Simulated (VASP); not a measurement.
# PtRh3 (Pm-3m) in VASP: single point with r2SCAN

Aim: the single point of PtRh3 with r2SCAN.

All numbers are computed with VASP 6.6.1; they aren't measurements. Logs are shortened: lines on timing, memory, paths and dates and some standing lists are left out, and cuts for length are marked.

## 1. The cell of the first run

Symmetry: Pm-3m, No. 221, cubic system. The conventional cell has a = 3.840 Å, b = 3.840 Å, c = 3.840 Å, α = 90.00°, β = 90.00°, γ = 90.00°. Rh (site symmetry 4/mmm) has 8 Rh at 2.72 Å and 4 Pt at 2.72 Å within 3.6 Å. Within 3.6 Å of Pt (site symmetry m-3m) lie 12 Rh at 2.72 Å.

## 2. Single point, r2SCAN

File POSCAR:

```
PtRh3
1.0
    3.8404813800      0.0000000000      0.0000000000
    0.0000000000      3.8404813800      0.0000000000
    0.0000000000      0.0000000000      3.8404813800
Rh Pt
3 1
Direct
    0.5000000000      0.0000000000      0.0000000000
    0.0000000000      0.5000000000      0.0000000000
    0.0000000000      0.0000000000      0.5000000000
    0.5000000000      0.5000000000      0.5000000000
```

File INCAR.step1:

```
ALGO = Normal
EDIFF = 1E-4
ENCUT = 520
GGA = PE
ISMEAR = -1
LASPH = T
LCHARG = F
LREAL = F
LWAVE = T
NBANDS = 36
NELM = 100
PREC = Accurate
SIGMA = 0.15
```

File INCAR.step2:

```
ALGO = Normal
EDIFF = 1E-6
ENCUT = 520
ISIF = 2
ISMEAR = -1
ISTART = 1
LASPH = T
LCHARG = F
LMIXTAU = T
LREAL = F
LWAVE = F
METAGGA = R2SCAN
NBANDS = 36
NELM = 100
PREC = Accurate
SIGMA = 0.15
```

File KPOINTS:

```
k-points
0
Gamma
  4 4 4
```

Potentials or basis: VASP PAW PBE potentials, release 64 (Rh_pv, Pt).

Launch:

```bash
$ cat potpaw_PBE.64/Rh_pv/POTCAR potpaw_PBE.64/Pt/POTCAR > POTCAR
$ cp INCAR.step1 INCAR
$ mpirun -np 1 vasp_std > vasp.out
$ cp INCAR.step2 INCAR
$ mpirun -np 1 vasp_std > vasp.out
```

OUTCAR:

```text
EDIFF = 1E-6
   ENCUT = 520
   ISIF = 2
   ISMEAR = -1
   ISTART = 1
   LASPH = T
   LREAL = F
   METAGGA = R2SCAN
   NELM = 100
   PREC = Accurate

 ion  position               nearest neighbor table
   1  0.500  0.000  0.000-   2 2.72   3 2.72   4 2.72   3 2.72   4 2.72   2 2.72   4 2.72   4 2.72
                             2 2.72   3 2.72   3 2.72   2 2.72
   2  0.000  0.500  0.000-   1 2.72   3 2.72   4 2.72   3 2.72   4 2.72   1 2.72   3 2.72   3 2.72
                             1 2.72   4 2.72   4 2.72   1 2.72
   3  0.000  0.000  0.500-   1 2.72   2 2.72   4 2.72   1 2.72   2 2.72   2 2.72   4 2.72   2 2.72
                             1 2.72   4 2.72   1 2.72   4 2.72
   4  0.500  0.500  0.500-   1 2.72   2 2.72   3 2.72   1 2.72   2 2.72   1 2.72   3 2.72   1 2.72
                             2 2.72   3 2.72   2 2.72   3 2.72

  LATTYP: Found a simple cubic cell.
 ALAT       =     3.8404813800

  Lattice vectors:

 A1 = (   3.8404813800,   0.0000000000,   0.0000000000)
 A2 = (   0.0000000000,   3.8404813800,   0.0000000000)
 A3 = (   0.0000000000,   0.0000000000,   3.8404813800)

Analysis of symmetry for initial positions (statically):
=====================================================================
 Subroutine PRICEL returns:
 Original cell was already a primitive cell.

 Routine SETGRP: Setting up the symmetry group for a
 simple cubic supercell.

 Subroutine GETGRP returns: Found 48 space group operations
 (whereof 48 operations were pure point group operations)
 out of a pool of 48 trial point group operations.

The static configuration has the point symmetry O_h .

Analysis of symmetry for dynamics (positions and initial velocities):
=====================================================================
 Subroutine PRICEL returns:
 Original cell was already a primitive cell.

 Routine SETGRP: Setting up the symmetry group for a
 simple cubic supercell.

 Subroutine GETGRP returns: Found 48 space group operations
 (whereof 48 operations were pure point group operations)
 out of a pool of 48 trial point group operations.

The dynamic configuration has the point symmetry O_h .

 Subroutine INISYM returns: Found 48 space group operations
 (whereof 48 operations are pure point group operations),
 and found     1 'primitive' translations

----------------------------------------------------------------------------------------

                                     Primitive cell

  volume of cell :      56.6444

  direct lattice vectors                    reciprocal lattice vectors
     3.840481380  0.000000000  0.000000000     0.260384025  0.000000000  0.000000000
     0.000000000  3.840481380  0.000000000     0.000000000  0.260384025  0.000000000
     0.000000000  0.000000000  3.840481380     0.000000000  0.000000000  0.260384025

  length of vectors
     3.840481380  3.840481380  3.840481380     0.260384025  0.260384025  0.260384025

  position of ions in fractional coordinates (direct lattice)
     0.500000000  0.000000000  0.000000000
     0.000000000  0.500000000  0.000000000
     0.000000000  0.000000000  0.500000000
     0.500000000  0.500000000  0.500000000

  ion indices of the primitive-cell ions
   primitive index   ion index
                 1           1
                 2           2
                 3           3
                 4           4

----------------------------------------------------------------------------------------

 KPOINTS: k-points

Automatic generation of k-mesh.
 Grid dimensions read from file:
 generate k-points for:    4    4    4

 Generating k-lattice:

  Cartesian coordinates                     Fractional coordinates (reciprocal lattice)
     0.065096006  0.000000000  0.000000000     0.250000000  0.000000000  0.000000000
     0.000000000  0.065096006  0.000000000     0.000000000  0.250000000  0.000000000
     0.000000000  0.000000000  0.065096006     0.000000000  0.000000000  0.250000000

  Length of vectors
     0.065096006  0.065096006  0.065096006

  Shift w.r.t. Gamma in fractional coordinates (k-lattice)
     0.000000000  0.000000000  0.000000000

 Subroutine IBZKPT returns following result:
 ===========================================

 Found     10 irreducible k-points:

 Following reciprocal coordinates:
            Coordinates               Weight
  0.000000  0.000000  0.000000      1.000000
  0.250000  0.000000  0.000000      6.000000
  0.500000  0.000000  0.000000      3.000000
  0.250000  0.250000  0.000000     12.000000
  0.500000  0.250000  0.000000     12.000000
  0.500000  0.500000  0.000000      3.000000
  0.250000  0.250000  0.250000      8.000000
  0.500000  0.250000  0.250000     12.000000
  0.500000  0.500000  0.250000      6.000000
  0.500000  0.500000  0.500000      1.000000
   k-points           NKPTS =     10   k-points in BZ     NKDIM =     10   number of bands    NBANDS=     36
   number of dos      NEDOS =    301   number of ions     NIONS =      4
   total plane-waves  NPLWV =  27000
   dimension x,y,z NGX =    30 NGY =   30 NGZ =   30
   dimension x,y,z NGXF=    60 NGYF=   60 NGZF=   60
   ions per type =               3   1
   NGX,Y,Z   is equivalent  to a cutoff of  12.99, 12.99, 12.99 a.u.
   NGXF,Y,Z  is equivalent  to a cutoff of  25.97, 25.97, 25.97 a.u.
 SYSTEM =  unknown system
   PREC   = accura    normal or accurate (medium, high low for compatibility)
   ISTART =      1    job   : 0-new  1-cont  2-samecut
   ICHARG =      0    charge: 1-file 2-atom 10-const
   ISPIN  =      1    spin polarized calculation?
   LNONCOLLINEAR =      F non collinear calculations
   LSORBIT =      F    spin-orbit coupling
   LASPH  =      T    aspherical Exc in radial PAW
   ENCUT  =  520.0 eV  38.22 Ry    6.18 a.u.   7.14  7.14  7.14*2*pi/ulx,y,z
   NELM   =    100;   NELMIN=  2; NELMDL=  0     # of ELM steps
   EDIFF  = 0.1E-05   stopping-criterion for ELM
   LREAL  =      F    real-space projection
[... 7 lines left out ...]
   TEBEG  =    0.0;   TEEND  =   0.0 temperature during run
   PSTRESS=    0.0 pullay stress
   NELECT =      55.0000    total number of electrons
   NUPDOWN=      -1.0000    fix difference up-down
   EMIN   =  10.00;   EMAX   =-10.00  energy-range for DOS
   EFERMI =   0.00;   METHOD = LEGACY
   ISMEAR =    -1;   SIGMA  =   0.15  broadening in eV -4-tet -1-fermi 0-gaus
   EFERMI_NEDOS =   21; number of points for ismear=-14 and -15
   IALGO  =     38    algorithm
   IMIX   =      4    mixing-type and parameters
     AMIX     =   0.40;   BMIX     =  1.00
     AMIX_MAG =   1.60;   BMIX_MAG =  1.00
  volume/ion in A,a.u.               =      14.16        95.56
  Fermi-wavevector in a.u.,A,eV,Ry     =   1.621101  3.063437 35.755680  2.627968
  Thomas-Fermi vector in A             =   2.714932
   LORBIT       =      0    0 simple, 1 ext, 2 COOP (PROOUT), +10 PAW based schemes
   METAGGA = R2SCAN    functional components
   LHFCALC =     F    Hartree Fock is set to
   AEXX    =    0.0000 exact exchange contribution
   IVDW    =     0    specifies the selected vdW correction
   LEPSILON=     F    determine dielectric tensor
   LRPA    =     F    only Hartree local field effects (RPA)
 non-spin polarized calculation
  energy-cutoff  :      520.00
  volume of cell :       56.64
 maximum number of plane-waves:      1568
 NGX is ok and might be reduce to    30
   NGX = 15   NGY = 15   NGZ = 15

 number of electron      55.0000028 magnetization

 Free energy of the ion-electron system (eV)
  ---------------------------------------------------
  ext. energy  EPLUGINS =         0.00000000
  ---------------------------------------------------
  free energy    TOTEN  =      -123.98149560 eV

  energy without entropy =     -123.43056057  energy(sigma->0) =     -123.70602809

 E-fermi :  11.5685     XC(G=0): -14.9841

 val. band max:       11.5335334302   @ k =   0.2500   0.0000   0.0000
 cond. band min:      11.6226308058   @ k =   0.5000   0.2500   0.0000
 fundamental gap:      0.0890973756
 Fermi energy:        11.5684958189

 k-point     1 :       0.0000    0.0000    0.0000
  band No.  band energies     occupation
      1     -36.7278      2.00000
      2     -36.7278      2.00000
      3     -36.7278      2.00000
      4     -36.4354      2.00000
      5     -36.4354      2.00000
      6     -36.4354      2.00000
[... 28 lines left out ...]
     35      24.2607      0.00000
     36      24.2607      0.00000

 k-point     2 :       0.2500    0.0000    0.0000
  band No.  band energies     occupation
      1     -36.6907      2.00000
      2     -36.6907      2.00000
      3     -36.6641      2.00000
      4     -36.4487      2.00000
      5     -36.4487      2.00000
      6     -36.4391      2.00000
[... 28 lines left out ...]
     35      23.4128      0.00000
     36      23.9436      0.00000

 k-point     3 :       0.5000    0.0000    0.0000
  band No.  band energies     occupation
      1     -36.6412      2.00000
      2     -36.6412      2.00000
      3     -36.5228      2.00000
      4     -36.4772      2.00000
      5     -36.4741      2.00000
      6     -36.4741      2.00000
[... 28 lines left out ...]
     35      21.5101      0.00000
     36      21.5101      0.00000

 k-point     4 :       0.2500    0.2500    0.0000
  band No.  band energies     occupation
      1     -36.7115      2.00000
      2     -36.6503      2.00000
      3     -36.5780      2.00000
      4     -36.5291      2.00000
      5     -36.4558      2.00000
      6     -36.3954      2.00000
[... 28 lines left out ...]
     35      23.3267      0.00000
     36      24.7681      0.00000

 k-point     5 :       0.5000    0.2500    0.0000
  band No.  band energies     occupation
      1     -36.6631      2.00000
      2     -36.6294      2.00000
      3     -36.5924      2.00000
      4     -36.4808      2.00000
      5     -36.4772      2.00000
      6     -36.4751      2.00000
[... 28 lines left out ...]
     35      22.9999      0.00000
     36      23.1535      0.00000

 k-point     6 :       0.5000    0.5000    0.0000
  band No.  band energies     occupation
      1     -36.6883      2.00000
      2     -36.6818      2.00000
      3     -36.4797      2.00000
      4     -36.4797      2.00000
      5     -36.4761      2.00000
      6     -36.4761      2.00000
[... 28 lines left out ...]
     35      24.9027      0.00000
     36      24.9027      0.00000

 k-point     7 :       0.2500    0.2500    0.2500
  band No.  band energies     occupation
      1     -36.7637      2.00000
      2     -36.5964      2.00000
      3     -36.5964      2.00000
      4     -36.5164      2.00000
      5     -36.4582      2.00000
      6     -36.4582      2.00000
[... 28 lines left out ...]
     35      21.7512      0.00000
     36      21.7512      0.00000

 k-point     8 :       0.5000    0.2500    0.2500
  band No.  band energies     occupation
      1     -36.7610      2.00000
      2     -36.6362      2.00000
      3     -36.6136      2.00000
      4     -36.5653      2.00000
      5     -36.4574      2.00000
      6     -36.3421      2.00000
[... 28 lines left out ...]
     35      20.2132      0.00000
     36      23.9183      0.00000

 k-point     9 :       0.5000    0.5000    0.2500
  band No.  band energies     occupation
      1     -36.8056      2.00000
      2     -36.6854      2.00000
      3     -36.6227      2.00000
      4     -36.6227      2.00000
      5     -36.3457      2.00000
      6     -36.3325      2.00000
[... 28 lines left out ...]
     35      21.7847      0.00000
     36      21.8067      0.00000

 k-point    10 :       0.5000    0.5000    0.5000
  band No.  band energies     occupation
      1     -36.8825      2.00000
      2     -36.6825      2.00000
      3     -36.6825      2.00000
      4     -36.6825      2.00000
      5     -36.2720      2.00000
      6     -36.2720      2.00000
[... 28 lines left out ...]
     35      20.4463      0.00000
     36      20.4463      0.00000

------------------------ aborting loop because EDIFF is reached ----------------------------------------

  FORCE on cell =-STRESS in cart. coord.  units (eV):
  Direction    XX          YY          ZZ          XY          YZ          ZX
  --------------------------------------------------------------------------------------
  -------------------------------------------------------------------------------------
  Total        1.0215359      1.0215359      1.0215359     -0.0000000      0.0000000     -0.0000000
  in kB       28.8939691     28.8939691     28.8939691     -0.0000000      0.0000000     -0.0000000
  external PRESSURE =      28.8939691 kB  Pullay stress =       0.0000000 kB

 VOLUME and BASIS-vectors are now :
 -----------------------------------------------------------------------------
  energy-cutoff  :      520.00
  volume of cell :       56.64
      direct lattice vectors                 reciprocal lattice vectors
     3.840481380  0.000000000  0.000000000     0.260384025  0.000000000  0.000000000
     0.000000000  3.840481380  0.000000000     0.000000000  0.260384025  0.000000000
     0.000000000  0.000000000  3.840481380     0.000000000  0.000000000  0.260384025

 POSITION                                       TOTAL-FORCE (eV/Angst)
 -----------------------------------------------------------------------------------
      1.92024      0.00000      0.00000         0.000000      0.000000      0.000000
      0.00000      1.92024      0.00000         0.000000      0.000000      0.000000
      0.00000      0.00000      1.92024         0.000000      0.000000      0.000000
      1.92024      1.92024      1.92024         0.000000      0.000000      0.000000
 -----------------------------------------------------------------------------------
    total drift:                                0.000000     -0.000000      0.000000

  FREE ENERGIE OF THE ION-ELECTRON SYSTEM (eV)
  ---------------------------------------------------
  free  energy   TOTEN  =      -123.9814955981 eV

  energy  without entropy=     -123.4305605720  energy(sigma->0) =     -123.70602809
```

Run time: 2.1 min. Hardware: 1 thread of Intel Xeon 8259CL, shared host; peak memory 0.18 GiB.

What came out:

```yaml
Free_energy: -123.9815 eV
Pressure: 2.9 GPa
Band_gap_on_the_k_mesh: zero (an odd number of electrons rules out a gap without spin polarisation)
```

Levels at points of the mesh, in eV from the Fermi level:
| k point | band 24 | band 25 | band 26 | band 27 | band 28 | band 29 | band 30 | band 31 |
| --- | --- | --- | --- | --- | --- | --- | --- | --- |
| (0.00, 0.00, 0.00) | 0.42 | 0.77 | 0.77 | 0.77 | 0.94 | 0.94 | 0.94 | 2.94 |
| (0.50, 0.00, 0.00) | -1.52 | -1.52 | -1.51 | -1.31 | -0.67 | -0.38 | 0.77 | 0.95 |
| (0.50, 0.50, 0.00) | -2.00 | -1.99 | -1.46 | -1.46 | -1.16 | -1.12 | 2.30 | 2.91 |
| (0.50, 0.50, 0.50) | 0.33 | 0.34 | 0.34 | 0.36 | 0.36 | 0.36 | 0.50 | 0.50 |

Caveat: the k points lie up to 0.41 Å⁻¹ apart, too coarse for converged energies and pressures of a metal; the PAW data sets were made with another functional, which shifts forces and pressure a little; spin-orbit coupling is left out, which moves the levels of the heavy elements.
